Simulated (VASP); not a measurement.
## NiS: convergence with the plane-wave cutoff and k-mesh

How sensitive are energy and pressure of NiS to the plane-wave cutoff and k-mesh? The series runs use LDA. The plane-wave cutoff tried: ENCUT = 160; ENCUT = 200; ENCUT = 240; ENCUT = 270; ENCUT = 310; ENCUT = 350; ENCUT = 430; ENCUT = 540. The k-mesh tried: 2 2 1; 3 3 2; 4 4 2; 5 5 3; 7 7 4; 9 9 5; 11 11 6; 14 14 8. The start is a cell from a database of measured crystal structures.

Method: LDA, spin-polarised from a ferromagnetic start; plane waves and PAW (Ni, S), in VASP 6.6.1.

Most raw output is cut from this account.

The database entry behind the starting cell differs from later determinations by our own check (about 0.4 % short), so it need not match the best structure at ambient conditions.

## 1. Starting point

Symmetry: P6_3/mmc, No. 194, hexagonal system. Conventional cell: a = 3.425 Å, b = 3.425 Å, c = 5.340 Å, α = 90.00°, β = 90.00°, γ = 120.00°. Nearest to Ni lie 6 S at 2.39 Å and 2 Ni at 2.67 Å. Nearest to S lie 6 Ni at 2.39 Å. Farther neighbours and most contacts between anions are not listed.

## 2. Plane-wave cutoff: ENCUT = 160

The basis grows with ENCUT, and energy and stress both move with it. LDA, the lowest rung, knows the local density alone.

Contents of INCAR:

```
SYSTEM = NiS
PREC = Accurate
ENCUT = 160
EDIFF = 1E-06
NELM = 100
ISMEAR = -1
SIGMA = 0.05
LREAL = .FALSE.
ALGO = Normal
GGA = CA
NBANDS = 26
ISPIN = 2
MAGMOM = 1 1 0 0
LASPH = .TRUE.
LMAXMIX = 4
LORBIT = 11
LWAVE = .FALSE.
LCHARG = .FALSE.
KPAR = 4
ISIF = 2
```

Contents of POSCAR:

```
NiS
1.0
    3.4250000000      0.0000000000      0.0000000000
   -1.7125000000      2.9661370080      0.0000000000
    0.0000000000      0.0000000000      5.3400000000
Ni S
2 2
Direct
    0.0000000000      0.0000000000      0.0000000000
    0.0000000000      0.0000000000      0.5000000000
    0.3333333333      0.6666666667      0.2500000000
    0.6666666667      0.3333333333      0.7500000000
```

Contents of KPOINTS:

```
Automatic mesh
0
Gamma
8 8 4
0 0 0
```

Potentials, in the order of the species: Ni and S (PBE family, release 64).

Launch:

```
$ mpirun -np 4 vasp_std
```

It took 5.2 s on 4 MPI ranks of AMD EPYC 7R32 (Zen 2), shared host; peak memory 0.39 GiB; 18 s of CPU time.

The moments of the start collapse, so the state is non-magnetic; other starts or orders were not tried. The k-mesh is coarse for a metal. The PAW data sets were made with PBE, though LDA sets exist; this is a small mismatch.

Numbers from this step:

| Property | Result |
| --- | --- |
| SCF cycles | 16 |
| electrons | 32 |
| bands | 26 |
| irreducible k-points | 30 |
| symmetry operations | 24 |
| free energy (TOTEN) | -17.54 eV |
| energy at zero smearing | -17.53 eV |
| Fermi energy | 7.784 eV |
| pressure | -224.9 GPa |
| metallic | yes |

The spin moment in the PAW sphere vanishes on all atoms.

The series starts at -4.3828 eV an atom and -224.94 GPa, after 16 cycles in 5.2 s.

## 3. Plane-wave cutoff: ENCUT = 200

Edit INCAR of step 2 so:

```diff
@@ -2,3 +2,3 @@
 PREC = Accurate
-ENCUT = 160
+ENCUT = 200
 EDIFF = 1E-06
```

POSCAR is that of step 2.

KPOINTS is that of step 2.

Launch:

```
$ mpirun -np 4 vasp_std
```

The job ended after 6 s (4 MPI ranks; peak memory 0.38 GiB; 22 s of CPU time).

Against the run before the energy moves by -1387.98 meV an atom and the pressure by +161.61 GPa, after 15 cycles in 6 s.

## 4. Plane-wave cutoff: ENCUT = 240

Edit INCAR of step 3 so:

```diff
@@ -2,3 +2,3 @@
 PREC = Accurate
-ENCUT = 200
+ENCUT = 240
 EDIFF = 1E-06
```

POSCAR is that of step 3.

KPOINTS is that of step 3.

Launch:

```
$ mpirun -np 4 vasp_std
```

The job ended after 7.4 s (4 MPI ranks; peak memory 0.42 GiB; 27 s of CPU time).

Against the run before the energy moves by -200.37 meV an atom and the pressure by +41.51 GPa, after 14 cycles in 7.4 s.

## 5. Plane-wave cutoff: ENCUT = 270

Edit INCAR of step 4 so:

```diff
@@ -2,3 +2,3 @@
 PREC = Accurate
-ENCUT = 240
+ENCUT = 270
 EDIFF = 1E-06
```

POSCAR is that of step 4.

KPOINTS is that of step 4.

Launch:

```
$ mpirun -np 4 vasp_std
```

It took 7.8 s on 4 MPI ranks; peak memory 0.43 GiB; 29 s of CPU time.

Against the run before the energy moves by -26.49 meV an atom and the pressure by +7.79 GPa, after 14 cycles in 7.8 s.

## 6. Plane-wave cutoff: ENCUT = 310

Edit INCAR of step 5 so:

```diff
@@ -2,3 +2,3 @@
 PREC = Accurate
-ENCUT = 270
+ENCUT = 310
 EDIFF = 1E-06
```

POSCAR is that of step 5.

KPOINTS is that of step 5.

Launch:

```
$ mpirun -np 4 vasp_std
```

The job ended after 9 s (4 MPI ranks; peak memory 0.48 GiB; 33 s of CPU time).

Against the run before the energy moves by -7.89 meV an atom and the pressure by +1.89 GPa, after 14 cycles in 9 s.

## 7. Plane-wave cutoff: ENCUT = 350

Edit INCAR of step 6 so:

```diff
@@ -2,3 +2,3 @@
 PREC = Accurate
-ENCUT = 310
+ENCUT = 350
 EDIFF = 1E-06
```

POSCAR is that of step 6.

KPOINTS is that of step 6.

Launch:

```
$ mpirun -np 4 vasp_std
```

Run time: 14 s. Hardware: 4 MPI ranks; peak memory 0.56 GiB.

Against the run before the energy moves by -0.83 meV an atom and the pressure by -0.06 GPa, after 14 cycles in 14 s.

## 8. Plane-wave cutoff: ENCUT = 430

Edit INCAR of step 7 so:

```diff
@@ -2,3 +2,3 @@
 PREC = Accurate
-ENCUT = 350
+ENCUT = 430
 EDIFF = 1E-06
```

POSCAR is that of step 7.

KPOINTS is that of step 7.

Launch:

```
$ mpirun -np 4 vasp_std
```

The job ended after 14 s (4 MPI ranks; peak memory 0.59 GiB; 55 s of CPU time).

Against the run before the energy moves by +1.07 meV an atom and the pressure by +0.12 GPa, after 14 cycles in 14 s.

## 9. Plane-wave cutoff: ENCUT = 540

Edit INCAR of step 8 so:

```diff
@@ -2,3 +2,3 @@
 PREC = Accurate
-ENCUT = 430
+ENCUT = 540
 EDIFF = 1E-06
```

POSCAR is that of step 8.

KPOINTS is that of step 8.

Launch:

```
$ mpirun -np 4 vasp_std
```

Wall time 21 s (4 MPI ranks); peak memory 0.7 GiB.

Against the run before the energy moves by -0.24 meV an atom and the pressure by +0.11 GPa, after 14 cycles in 21 s.

## 10. The plane-wave cutoff series as a table

This step: convergence of LDA results with the cutoff; plane waves and PAW (VASP 6.6.1).

This step runs nothing: it gathers the runs above.

Differences are taken from the run with ENCUT = 540. Results of the series, by row:

| setting | status | energy less the reference (meV/atom) | pressure (GPa) | moment (μB) | SCF cycles | wall time (s) |
| --- | --- | --- | --- | --- | --- | --- |
| ENCUT = 160 | converged | 1623 | -224.9 | 0 | 16 | 5.2 |
| ENCUT = 200 | converged | 234.7 | -63.33 | 1.00e-4 | 15 | 6 |
| ENCUT = 240 | converged | 34.37 | -21.83 | 7.00e-4 | 14 | 7.4 |
| ENCUT = 270 | converged | 7.888 | -14.04 | 7.00e-4 | 14 | 7.8 |
| ENCUT = 310 | converged | -8.38e-4 | -12.15 | 6.00e-4 | 14 | 9 |
| ENCUT = 350 | converged | -0.8316 | -12.2 | 5.00e-4 | 14 | 13.6 |
| ENCUT = 430 | converged | 0.2355 | -12.08 | 5.00e-4 | 14 | 14.4 |
| ENCUT = 540 | converged | 0 | -11.97 | 5.00e-4 | 14 | 21 |

## 11. K-mesh: 2 2 1

This step: LDA, spin-polarised from a ferromagnetic start; plane waves and PAW (Ni, S) (VASP 6.6.1).

The sum over the zone converges with the mesh, fast for insulators and slowly for metals.

Edit INCAR of step 9 so:

```diff
@@ -2,3 +2,3 @@
 PREC = Accurate
-ENCUT = 540
+ENCUT = 400
 EDIFF = 1E-06
@@ -18,3 +18,3 @@
 LCHARG = .FALSE.
-KPAR = 4
+NCORE = 4
 ISIF = 2
```

POSCAR is that of step 9.

Contents of KPOINTS:

```
Automatic mesh
0
Gamma
2 2 1
0 0 0
```

Launch:

```
$ mpirun -np 4 vasp_std
```

The job ended after 2.4 s (4 MPI ranks; peak memory 0.33 GiB; 7.7 s of CPU time).

The gap is read on the k-mesh alone, so it is an upper bound where the band edges lie off the mesh.

This step gave:

```
irreducible k-points           : 2
free energy (TOTEN)            : -24.98 eV
Fermi energy                   : 8.261 eV
pressure                       : -15.73 GPa
metallic                       : no
valence top at k               : 0, 0, 0
conduction bottom at k         : 0.5, 0, 0
least direct gap at k          : 0.5, 0, 0
gap on the k-mesh              : 1.044 eV
least direct gap on the k-mesh : 1.328 eV
```

The series starts at -6.2440 eV an atom and -15.73 GPa, after 14 cycles in 2.4 s.

## 12. K-mesh: 3 3 2

Edit INCAR of step 11 so:

```diff
@@ -18,3 +18,4 @@
 LCHARG = .FALSE.
-NCORE = 4
+KPAR = 2
+NCORE = 2
 ISIF = 2
```

POSCAR is that of step 11.

Contents of KPOINTS:

```
Automatic mesh
0
Gamma
3 3 2
0 0 0
```

Launch:

```
$ mpirun -np 4 vasp_std
```

Run time: 3.8 s. Hardware: 4 MPI ranks; peak memory 0.41 GiB; 13 s of CPU time.

The magnetic state follows from one typed start and may not be the lowest.

Against the run before the energy moves by +284.47 meV an atom and the pressure by +4.72 GPa, after 14 cycles in 3.8 s.

## 13. K-mesh: 4 4 2

Edit INCAR of step 12 so:

```diff
@@ -18,4 +18,3 @@
 LCHARG = .FALSE.
-KPAR = 2
-NCORE = 2
+KPAR = 4
 ISIF = 2
```

POSCAR is that of step 12.

Contents of KPOINTS:

```
Automatic mesh
0
Gamma
4 4 2
0 0 0
```

Launch:

```
$ mpirun -np 4 vasp_std
```

The job ended after 6 s (4 MPI ranks; peak memory 0.48 GiB; 22 s of CPU time).

Against the run before the energy moves by -14.77 meV an atom and the pressure by -0.52 GPa, after 17 cycles in 6 s.

## 14. K-mesh: 5 5 3

INCAR is that of step 13.

POSCAR is that of step 13.

Contents of KPOINTS:

```
Automatic mesh
0
Gamma
5 5 3
0 0 0
```

Launch:

```
$ mpirun -np 4 vasp_std
```

Elapsed: 7 s, on 4 MPI ranks; peak memory 0.5 GiB.

Against the run before the energy moves by -26.90 meV an atom and the pressure by -0.52 GPa, after 15 cycles in 7 s.

## 15. K-mesh: 7 7 4

INCAR is that of step 14.

POSCAR is that of step 14.

Contents of KPOINTS:

```
Automatic mesh
0
Gamma
7 7 4
0 0 0
```

Launch:

```
$ mpirun -np 4 vasp_std
```

Wall time 12 s (4 MPI ranks); peak memory 0.55 GiB; 45 s of CPU time.

Against the run before the energy moves by -3.35 meV an atom and the pressure by -0.16 GPa, after 15 cycles in 12 s.

## 16. K-mesh: 9 9 5

INCAR is that of step 15.

POSCAR is that of step 15.

Contents of KPOINTS:

```
Automatic mesh
0
Gamma
9 9 5
0 0 0
```

Launch:

```
$ mpirun -np 4 vasp_std
```

Run time: 17 s. Hardware: 4 MPI ranks; peak memory 0.6 GiB.

Against the run before the energy moves by -0.67 meV an atom and the pressure by +0.12 GPa, after 15 cycles in 17 s.

## 17. K-mesh: 11 11 6

INCAR is that of step 16.

POSCAR is that of step 16.

Contents of KPOINTS:

```
Automatic mesh
0
Gamma
11 11 6
0 0 0
```

Launch:

```
$ mpirun -np 4 vasp_std
```

The job ended after 28 s (4 MPI ranks; peak memory 0.72 GiB).

Against the run before the energy moves by +0.89 meV an atom and the pressure by -0.06 GPa, after 15 cycles in 28 s.

## 18. K-mesh: 14 14 8

INCAR is that of step 17.

POSCAR is that of step 17.

Contents of KPOINTS:

```
Automatic mesh
0
Gamma
14 14 8
0 0 0
```

Launch:

```
$ mpirun -np 4 vasp_std
```

It took 51 s on 4 MPI ranks; peak memory 0.96 GiB; 3.3 min of CPU time.

Against the run before the energy moves by +0.10 meV an atom and the pressure by +0.02 GPa, after 15 cycles in 51 s.

## 19. The k-mesh series as a table

This step: convergence of LDA results with the mesh; plane waves and PAW (VASP 6.6.1).

No new run; the numbers come from the runs before.

Differences are taken from the run with 14 14 8. Results of the series, by row:

| setting | status | energy less the reference (meV/atom) | pressure (GPa) | gap (eV) | moment (μB) | SCF cycles | wall time (s) |
| --- | --- | --- | --- | --- | --- | --- | --- |
| 2 2 1 | converged | -239.8 | -15.73 | 1.044 | -1.00e-4 | 14 | 2.4 |
| 3 3 2 | converged | 44.71 | -11 | 0 | 1.523 | 14 | 3.8 |
| 4 4 2 | converged | 29.94 | -11.52 | 0 | -3.00e-4 | 17 | 6 |
| 5 5 3 | converged | 3.034 | -12.04 | 0 | -2.00e-4 | 15 | 7 |
| 7 7 4 | converged | -0.3143 | -12.2 | 0 | 3.00e-4 | 15 | 11.8 |
| 9 9 5 | converged | -0.9852 | -12.08 | 0 | 4.00e-4 | 15 | 16.6 |
| 11 11 6 | converged | -0.09764 | -12.14 | 0 | 4.00e-4 | 15 | 28 |
| 14 14 8 | converged | 0 | -12.12 | 0 | 5.00e-4 | 15 | 51 |

## 20. What came out

- plane-wave cutoff from which the energy stays within 10 meV/atom of the reference: ENCUT = 270
- plane-wave cutoff from which the energy stays within 1 meV/atom of the reference: ENCUT = 310
- plane-wave cutoff from which the pressure stays within 0.2 GPa of the reference: ENCUT = 430
- spread of the pressure over the plane-wave cutoff: 213 GPa
- spread of the energy over the plane-wave cutoff: 1624 meV/atom
- k-mesh from which the energy stays within 10 meV/atom of the reference: 5 5 3
- k-mesh from which the energy stays within 1 meV/atom of the reference: 7 7 4
- k-mesh from which the pressure stays within 0.2 GPa of the reference: 5 5 3
- spread of the pressure over the k-mesh: 4.72 GPa
- spread of the energy over the k-mesh: 284 meV/atom

In words: From ENCUT = 310 on, the energy stays within 1 meV an atom of the reference, at 43 % of its time. The pressure holds within 0.2 GPa from ENCUT = 430 on. These cutoffs are 0.6 to 2 times the default of the data sets, about 270 eV; at the default the run is off by +7.9 meV an atom, -2.07 GPa, and at 1.3 times by -0.8 meV an atom, -0.24 GPa. Energy differences between like cells converge faster than these totals. From 7 7 4 on, the energy stays within 1 meV an atom of the reference, at 23 % of its time. The pressure holds within 0.2 GPa from 5 5 3 on. The energy swings above and below the reference, since the sum over k-points is not variational. A metal's Fermi surface slows this convergence. Differences are taken from the run with ENCUT = 540, which is itself not the exact limit. Forces vanish by symmetry in this cell, so the series can't test them. The runs at ENCUT = 160; ENCUT = 200; ENCUT = 240; ENCUT = 270 are over 30 meV an atom or 2 GPa off and describe the material poorly. The runs at 2 2 1; 3 3 2 are over 30 meV an atom or 2 GPa off and describe the material poorly.

[Lines on the potential files, build, host, timing and source positions are cut from VASP's logs without a mark.]

[Logs are printed without paths, hosts, clocks, repeated set-up lines and the standing remarks that a program may print on its own settings, such as how far it seeks lower states.]

[Hosts, paths, dates, database ids (printed as entryN), source tags and the programs' standing remarks are cut or masked in the printed files.]

[A measured line is paired with the nearest computed mode of its activity, which favours agreement.]

[In band tables of VASP the shares of atoms and orbitals are scaled to a sum of 1 inside the atoms' spheres.]
